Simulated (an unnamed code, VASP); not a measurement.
# CsCl: VASP beside the unnamed code

Aim: how closely do two programs agree when they are given the same cell, functional and k mesh? The cell comes out of the VASP series on this material, whose earlier steps may have relaxed, scaled or displaced it; both programs get it as it stands.

Program: the unnamed code. Level of theory: plane waves, with VASP 6.6.1 beside it; relaxation of cell and atoms at PBEsol. Results are calculated unless marked as measured.

### Step 1. The structure

It takes space group Pm-3m (No. 221, cubic). Conventional cell: a = 4.072 Å, b = 4.072 Å, c = 4.072 Å, α = 90.00°, β = 90.00°, γ = 90.00°. Nearest to Cs lie 8 Cl at 3.53 Å. Nearest to Cl lie 8 Cs at 3.53 Å. Farther neighbours and most contacts between anions are not listed.

Structure file:

```cif
data_structure
_symmetry_space_group_name_H-M 'P 1'
_symmetry_Int_Tables_number 1
_cell_length_a 4.0720
_cell_length_b 4.0720
_cell_length_c 4.0720
_cell_angle_alpha 90.000
_cell_angle_beta 90.000
_cell_angle_gamma 90.000
_cell_volume 67.52
loop_
_atom_site_label
_atom_site_type_symbol
_atom_site_fract_x
_atom_site_fract_y
_atom_site_fract_z
_atom_site_occupancy
Cs1 Cs 0.00000 0.00000 0.00000 1
Cl2 Cl 0.50000 0.50000 0.50000 1
```

### Step 2. VASP: relaxation of cell and atoms, PBEsol

The relaxed volume is the usual yardstick between codes: its relative difference is about their pressure difference at one cell divided by the bulk modulus.

Lines of VASP's logs that name or quote its potential files are left out.

Contents of INCAR:

```
SYSTEM = CsCl
PREC = Accurate
ENCUT = 450
EDIFF = 1E-06
NELM = 100
ISMEAR = 0
SIGMA = 0.03
LREAL = .FALSE.
ALGO = Normal
GGA = PS
NBANDS = 14
LORBIT = 11
LWAVE = .FALSE.
LCHARG = .FALSE.
KPAR = 4
IBRION = 2
NSW = 50
ISIF = 3
EDIFFG = -0.006
```

Contents of POSCAR:

```
CsCl
1.0
    4.0720446399      0.0000000000      0.0000000000
    0.0000000000      4.0720446399      0.0000000000
    0.0000000000      0.0000000000      4.0720446399
Cs Cl
1 1
Direct
    0.0000000000      0.0000000000      0.0000000000
    0.5000000000      0.5000000000      0.5000000000
```

Contents of KPOINTS:

```
Automatic mesh
0
Gamma
6 6 6
0 0 0
```

Potentials, in the order of the species: Cs_sv and Cl (PBE family, release 64).

Run with:

```bash
mpirun -np 4 vasp_std
```

Numbers of over 12 decimals in the logs are rounded to 6 here.

What it wrote:

```text
[banner, memory and clock lines left out]
running    4 mpi-ranks, on    1 nodes
 distrk:  each k-point on    1 cores,    4 groups
 distr:  one band on    1 cores,    1 groups

 POSCAR found type information on POSCAR CsCl
 POSCAR found :  2 types and       2 ions
|                                                                             |
|               ----> ADVICE to this user running VASP <----                  |
|                                                                             |
|     You enforced a specific xc type in the INCAR file but a different       |
|     [... a line on the potential file left out ...]
|     I HOPE YOU KNOW WHAT YOU ARE DOING!                                     |
|                                                                             |

 LDA part: xc-table for (Slater+PW92), standard interpolation
 POSCAR, INCAR and KPOINTS ok, starting setup
 FFT: planning ... GRIDC
 FFT: planning ... GRID_SOFT
 FFT: planning ... GRID
 WAVECAR not read
 entering main loop
       N       E                     dE             d eps       ncg     rms          rms(c)
DAV:   1     0.875853389716E+02    0.87585E+02   -0.63664E+03   560   0.885E+02
DAV:   2    -0.722985076048E+00   -0.88308E+02   -0.81079E+02   770   0.165E+02
DAV:   3    -0.713850809811E+01   -0.64155E+01   -0.63920E+01   776   0.482E+01
DAV:   4    -0.719558570601E+01   -0.57078E-01   -0.57068E-01   626   0.563E+00
DAV:   5    -0.719622981368E+01   -0.64411E-03   -0.64410E-03   734   0.606E-01    0.214E+00
DAV:   6    -0.688644618106E+01    0.30978E+00   -0.35055E-01   668   0.368E+00    0.146E+00
DAV:   7    -0.684686969052E+01    0.39576E-01   -0.11953E-01   686   0.200E+00    0.915E-01
DAV:   8    -0.684548865870E+01    0.13810E-02   -0.14194E-02   644   0.774E-01    0.147E-01
DAV:   9    -0.684531608433E+01    0.17257E-03   -0.18017E-03   698   0.259E-01    0.852E-02
DAV:  10    -0.684540875669E+01   -0.92672E-04   -0.21547E-04   626   0.108E-01    0.135E-02
DAV:  11    -0.684541741090E+01   -0.86542E-05   -0.23852E-05   668   0.331E-02    0.102E-02
DAV:  12    -0.684541663574E+01    0.77516E-06   -0.59345E-06   668   0.153E-02
   1 F= -.68454166E+01 E0= -.68454166E+01  d E =-.684542E+01
 curvature:   0.00 expect dE= 0.000E+00 dE for cont linesearch  0.000E+00
 trial: gam= 0.00000 g(F)=  0.000E+00 g(S)=  0.315E-05 ort = 0.000E+00 (trialstep = 0.100E+01)
 search vector abs. value=  0.315E-05
 reached required accuracy - stopping structural energy minimisation
```

Parts of OUTCAR (step 2):

```text
ion  position               nearest neighbor table
   1  0.000  0.000  0.000-
   2  0.500  0.500  0.500-

  LATTYP: Found a simple cubic cell.
 ALAT       =     4.0720446399

 Subroutine GETGRP returns: Found 48 space group operations
 (whereof 48 operations were pure point group operations)

The static configuration has the point symmetry O_h .

 Found     20 irreducible k-points:

   k-points           NKPTS =     20   k-points in BZ     NKDIM =     20   number of bands    NBANDS=     14

   dimension x,y,z NGX =    28 NGY =   28 NGZ =   28
   dimension x,y,z NGXF=    56 NGYF=   56 NGZF=   56

   ENCUT  =  450.0 eV  33.07 Ry    5.75 a.u.   7.04  7.04  7.04*2*pi/ulx,y,z

   NELECT =      16.0000    total number of electrons

 k-points in reciprocal lattice and weights: Automatic mesh
   0.00000000  0.00000000  0.00000000       0.005
   0.16666667  0.00000000  0.00000000       0.028
   0.33333333  0.00000000  0.00000000       0.028
   0.50000000  0.00000000  0.00000000       0.014
   0.16666667  0.16666667  0.00000000       0.056
   0.33333333  0.16666667  0.00000000       0.111
   0.50000000  0.16666667  0.00000000       0.056
   0.33333333  0.33333333  0.00000000       0.056
   0.50000000  0.33333333  0.00000000       0.056
[...]
0.50000000  0.50000000  0.33333333       0.028
   0.50000000  0.50000000  0.50000000       0.005

 average (electrostatic) potential at core
       1 -48.8324       2 -92.9932

 E-fermi :  -0.0153

 k-point     1 :       0.0000    0.0000    0.0000
  band No.  band energies     occupation
    ...
      4      -5.9808      2.00000
      5      -5.9808      2.00000
      6      -0.2089      2.00000
      7      -0.2089      2.00000
      8      -0.2089      2.00000
      9       5.0054      0.00000
     10       5.0082      0.00000
     11       5.0082      0.00000
     12       9.9189      0.00000
     13       9.9189      0.00000
    ...

 k-point     2 :       0.1667    0.0000    0.0000
  band No.  band energies     occupation
    ...
      4      -5.9401      2.00000
      5      -5.9401      2.00000
      6      -0.5980      2.00000
      7      -0.2768      2.00000
      8      -0.2768      2.00000
      9       5.2034      0.00000
     10       5.6070      0.00000
     11       5.7711      0.00000
     12       9.6896      0.00000
     13       9.6896      0.00000
    ...

 k-point     3 :       0.3333    0.0000    0.0000
  band No.  band energies     occupation
    ...
      4      -5.8555      2.00000
      5      -5.8555      2.00000
      6      -1.2317      2.00000
      7      -0.4188      2.00000
      8      -0.4188      2.00000
      9       5.7172      0.00000
     10       6.7956      0.00000
     11       7.5688      0.00000
     12       9.4356      0.00000
     13       9.4356      0.00000
    ...

  Total       -0.0066017     -0.0066017     -0.0066017     -0.0000000     -0.0000000     -0.0000000
  in kB       -0.1566506     -0.1566506     -0.1566506     -0.0000000     -0.0000000     -0.0000000
  external PRESSURE =      -0.1566506 kB  Pullay stress =       0.0000000 kB

  energy-cutoff  :      450.00
  volume of cell :       67.52
      direct lattice vectors                 reciprocal lattice vectors
     4.072044640  0.000000000  0.000000000     0.245576876  0.000000000  0.000000000
     0.000000000  4.072044640  0.000000000     0.000000000  0.245576876  0.000000000
     0.000000000  0.000000000  4.072044640     0.000000000  0.000000000  0.245576876

 POSITION                                       TOTAL-FORCE (eV/Angst)
 -----------------------------------------------------------------------------------
      0.00000      0.00000      0.00000         0.000000      0.000000      0.000000
      2.03602      2.03602      2.03602         0.000000      0.000000      0.000000
 -----------------------------------------------------------------------------------
    total drift:                                0.000000      0.000000      0.000000

  FREE ENERGIE OF THE ION-ELECTRON SYSTEM (eV)
  ---------------------------------------------------
  free  energy   TOTEN  =        -6.8454166357 eV

  energy  without entropy=       -6.8454166357  energy(sigma->0) =       -6.84541664

 reached required accuracy - stopping structural energy minimisation

 total charge
# of ion       s       p       d       tot
------------------------------------------
    1        1.849   4.691   0.035   6.575
    2        1.581   3.521   0.000   5.102
--------------------------------------------------
tot          3.430   8.213   0.035  11.678

[... 3 further parts left out ...]
```

The run keeps the 48 symmetry operations of its start, so it cannot find a distortion of lower symmetry.

### Step 3. The unnamed code: relaxation of cell and atoms, PBEsol

The unnamed code runs on its default PAW (the set named soft_2) files.

The same cell, functional, mesh and smearing now go to the unnamed code, which takes its cutoff from its data sets.

Contents of input.yaml:

```yaml
crystal:
  lattice:
    - [4.0720446399, 0.0, 0.0]
    - [0.0, 4.0720446399, 0.0]
    - [0.0, 0.0, 4.0720446399]
  atoms:
    - { symbol: Cs, position: [0.0, 0.0, 0.0] }
    - { symbol: Cl, position: [0.5, 0.5, 0.5] }
hamiltonian:
  xc: pbesol
  pseudopotentials: { kind: paw }
kpoints:
  mp_grid: { grid: [6, 6, 6] }
scf:
  occupations: { method: gaussian, width: 0.03 }
relax:
  f_tol: 0.01
  max_steps: 60
  cell: { stress_tol: 0.05 }
output:
  forces: true
  stress: true
  write_density: true
  write_potential: true
  elf: true
  volumetric_format: npy
```

Run with:

```bash
dft run input.yaml --threads 4 --pin off --max-ram 9216MiB --backend cpu --events-out ev --progress --plain --runs-dir out
```

What it wrote:

```text
Engine: dft, aarch64-unknown-linux-gnu
Pseudopotentials: kind: paw
Pseudopotential: Cs, paw, valence charge 9, recommended cutoff 420 eV (normal), Cs.paw
Pseudopotential: Cl, paw, valence charge 7, recommended cutoff 420 eV (normal), Cl.paw
Functional definition: PBEsol
  exchange = pbesol_x
  correlation = pbesol_c
Crystal: 2 atoms, lattice volume = 67.521 Å³
Basis set: ecut = 420 eV, 1357 PW (Γ), exchange–correlation on 60×60×60 points (8 copies of the dense FFT grid, shifted against one another)
Bands: 12, of which v1, the nominal top of the filled ones, is band 8 counted from 1 (7 counted from 0)
Symmetry: 48 space group operations
Space group: Pm-3m (ITA 221), of the structure as read, at distance tolerance 4.1e-5 Å
k-points: 20 of 216
Non-local potential: Cs, projectors of the file, l = 0: 3, l = 1: 2, l = 2: 2, l = 3: 2
Non-local potential: Cl, projectors of the file, l = 0: 2, l = 1: 2, l = 2: 2
PAW form: soft (Blöchl's): semilocal exchange-correlation on the pseudo side does not see the compensation charge
PAW frozen core: Cs, regenerated for the run's functional, and the local potential with it (the file was generated under x = pbe(κ = 0.804, μ = 0.219515), c = pbe(β = 0.066725))
PAW frozen core: Cl, regenerated for the run's functional, and the local potential with it (the file was generated under x = pbe(κ = 0.804, μ = 0.219515), c = pbe(β = 0.066725))
PAW one-centre angular grid: Cs, 194 points (default); XC on 64 Gauss nodes
PAW one-centre angular grid: Cl, 110 points (default); XC on 64 Gauss nodes
Initial density: superposition of atomic densities (neutral atoms: chi_scale 0, normalization atom), corrected by the library's trained network
Initial wavefunctions: pseudopotential atomic-orbital guess
Functional: x = pbesol(κ = 0.804, μ = 0.123457), c = pbesol(β = 0.046)
SCF iter   1: F=—  HF=-6650.525235 eV  |F-HF|=—  |Δ(HF+E_count)|=         —  Δρ=3.44e-3  dr2=1.30e-2  ethr=1.77e-3  ⟨swp⟩=7.5  Hψ=1677  notcnv=0
preconditioner: auto → none  [insulator: Δε(μ)=5.120 eV  Ē_g=12.072 eV  σ=0.030 eV  W_gap=1.00  n_scr=6 (ndim 8)  ℏωp=16.9 eV  f_vac=0.000  D(μ)=0.00/eV (n_scr^D=0)  ε∞_Penn≈3.0]
SCF iter   2: F=—  HF=-6650.521963 eV  |F-HF|=—  |Δ(HF+E_count)|=   3.27e-3  Δρ=1.14e-3  dr2=6.61e-4  ethr=8.12e-5  ⟨swp⟩=2.4  Hψ=626  notcnv=0
SCF iter   3: F=—  HF=-6650.521925 eV  |F-HF|=—  |Δ(HF+E_count)|=   3.80e-5  Δρ=5.04e-4  dr2=1.26e-4  ethr=4.13e-6  ⟨swp⟩=2.1  Hψ=350  notcnv=0
SCF iter   4: F=—  HF=-6650.521977 eV  |F-HF|=—  |Δ(HF+E_count)|=   5.19e-5  Δρ=1.20e-4  dr2=7.11e-6  ethr=7.86e-7  ⟨swp⟩=2.1  Hψ=380  notcnv=0
SCF iter   5: F=—  HF=-6650.521980 eV  |F-HF|=—  |Δ(HF+E_count)|=   3.63e-6  Δρ=1.39e-5  dr2=8.63e-8  ethr=4.45e-8  ⟨swp⟩=2.0  Hψ=400  notcnv=0
SCF iter   6: F=-6650.521981 eV  HF=-6650.521981 eV  |F-HF|=2.46e-10  |Δ(HF+E_count)|=   1.00e-7  Δρ=1.31e-6  dr2=2.05e-9  ethr=5.39e-10  ⟨swp⟩=6.0  Hψ=1411  notcnv=0
SCF 1 converged in 6 iterations: F = -6650.521981 eV  dr2 = 2.05e-9
  greatest PAW one-centre occupation: 0.926 electrons in one spin orbital (limit 2), on the Cs atom at site 0 (counted from 0), in its partial waves of l = 0
relax step   1: F+E_penalty+E_count = -6650.52198057 eV  Δ(F+E_penalty+E_count) = +0.000e0 eV  max|allowed force component| = 4.174e-30 eV/Å  Δτ_max = 0.0000 Å  P = -0.051 GPa  Ω = 67.521 Å³  (6 SCF iters, dr2 threshold 1.00e-7 eV, accepted)
[...]
relax step   2: F+E_penalty+E_count = -6650.52200234 eV  Δ(F+E_penalty+E_count) = -2.177e-5 eV  max|allowed force component| = 5.999e-31 eV/Å  Δτ_max = 0.0000 Å  P = -0.028 GPa  Ω = 67.434 Å³  energy of the carried Pulay correction = +3.442e-7 eV  (4 SCF iters, dr2 threshold 6.55e-9 eV, accepted)
[...]
relax step   3: F+E_penalty+E_count = -6650.52200201 eV  Δ(F+E_penalty+E_count) = +3.314e-7 eV  max|allowed force component| = 3.369e-31 eV/Å  Δτ_max = 0.0000 Å  P = -0.028 GPa  Ω = 67.434 Å³  stress off target by 2.76e-2 GPa  SCF on the basis re-selected at this cell (its energy is not comparable with the rows above)  (5 SCF iters)
basis re-selected at this cell: Δ(F+E_penalty+E_count) = +3.314e-7 eV, ΔP = -0.000 GPa vs the last step (what re-selecting the basis moved, of the pressure what is left beyond the Pulay correction that the steps carried, after the strain that the cell walked since its last selection, with what the two solves' SCF thresholds leave and, on support functions, any second-order correction that the steps lacked; it is no m [...]
SCF converged after 5 iterations
Free energy (F): -6650.522002 eV
Harris-Foulkes:  -6650.522002 eV  (|F-HF|=5.46e-12)
Internal energy: -6650.522002 eV  (E = F + TS)
E sigma→0 (E₀):  -6650.522002 eV
Fermi energy:    5.868587 eV
--- Per-component energies (eV) ---
  E_band       = -50.066490
  E_kinetic    = 304.258402
  E_local      = -411.248099  (includes V_loc(G=0)·N_el)
  E_nonlocal   = 60.087948
  E_hartree    = 132.451553
  E_xc         = -279.799339
  E_vxc        = -249.032278  (∫ρ·V_xc dr)
  E_paw        = -5625.316011  (= ΣΔE_a)
  E_vpaw       = -19.035626  (= ΣTr[D̂ρ^β])
  E_aug_tail   = 0.000093  (compensation charges beyond the density's cutoff)
  E_ewald      = -831.179141
  E_core_change = 0.222592  (= ΣΔE_core)
  E_smearing   = -0.000000  (= −TS)
  E_closure    = 0.000000  (closes the sum)
  Σ components = -6650.522002   (vs F -6650.522002, Δ=0.00e0)
--- Forces (eV/Å), atoms counted from 1 ---
  atom   1  Cs    -0.00000000    -0.00000000    -0.00000000
  atom   2  Cl     0.00000000     0.00000000    -0.00000000
  max |Σ_I F_I| component: 9.04e-31 eV/Å
--- Stress (GPa, compression-positive) ---
       -0.027637      -0.000000      -0.000000
       -0.000000      -0.027637      -0.000000
       -0.000000      -0.000000      -0.027637
  P = ⅓ Tr σ = -0.0276 GPa (-0.276 kbar)
--- Band table (eV; the first three rows and the last of 20) ---
  k-point 0: bands = [... 4 lower, -2.4974, 3.2541, 3.2541, 3.2541, 8.4830, 8.4830, 8.4873, 13.3787]
  k-point 1: bands = [... 4 lower, -2.4563, 2.8665, 3.1873, 3.1873, 8.6755, 9.0805, 9.2446, 13.1264]
  k-point 2: bands = [... 4 lower, -2.3710, 2.2350, 3.0475, 3.0475, 9.1878, 10.2684, 11.0344, 12.8582]
  k-point 19: bands = [... 4 lower, -3.0900, 2.0258, 2.0258, 2.0258, 11.8458, 11.8458, 11.8458, 13.7513]
--- Relaxed structure (2 steps of the walk, 2 accepted, 1 SCFs on fresh bases) ---
  F+E_penalty+E_count = -6650.52200201 eV   max|allowed force component| = 3.369e-31 eV/Å   (the final SCF, on the basis selected at the relaxed cell)
  cell:  # Å, volume = 67.4338 Å³
    - [4.070294, 0, 0]
    - [0, 4.070294, 0]
    - [0, 0, 4.070294]
  atoms:
    - { symbol: Cs, position: [0, 0, 0] }
    - { symbol: Cl, position: [0.5, 0.5, 0.5] }
```

Run time: 1.3 s. Hardware: 4 threads of Arm Neoverse V1, shared host; peak memory 0.34 GiB.

### Step 4. Side by side

Known differences besides the PAW data sets themselves: both relaxations stop at a tolerance, which leaves soft axes loose, and VASP keeps its plane-wave basis; the cutoff is 420 eV in the unnamed code and 450 eV in VASP; the unnamed code makes its cores anew for this functional, VASP keeps those of its PBE data sets; VASP leaves aspherical gradient terms in its spheres out (LASPH is not set), the unnamed code keeps them; the unnamed code adds a Pulay correction to the stress that steers its cell, VASP none. Total energies have different zeros and are not compared.

The two programs side by side:

```
                                         quantity  unnamed  VASP  difference
                                      volume (Å³)   67.43  67.52     -0.13 %
edge a after relaxation, in the typed setting (Å)   4.070  4.072     -0.04 %
```

The walks stopped with -0.03 GPa left in the unnamed code and -0.02 GPa in VASP; each walk ends within a tolerance, so the volume difference is uncertain by about these residues over the bulk modulus, most in soft cells.

### Step 5. Summary of results

```json
{
  "difference in volume (relaxation of cell and atoms, PBEsol)": "-0.13 %"
}
```

In words: The difference in volume is -0.13 % (relaxation of cell and atoms, PBEsol), within the 1.2 % picked in this series as the mark of a large difference, as far as the stopping tolerances let one tell. How closely two codes agree says nothing of how well the functional describes the real material.

[Lines on the potential files, build, host, timing and source positions are cut from VASP's logs without a mark.]

[Logs are printed without paths, hosts, clocks, repeated set-up lines and the standing remarks that a program may print on its own settings, such as how far it seeks lower states.]

[Hosts, paths, dates, database ids (printed as entryN), source tags and the programs' standing remarks are cut or masked in the printed files.]
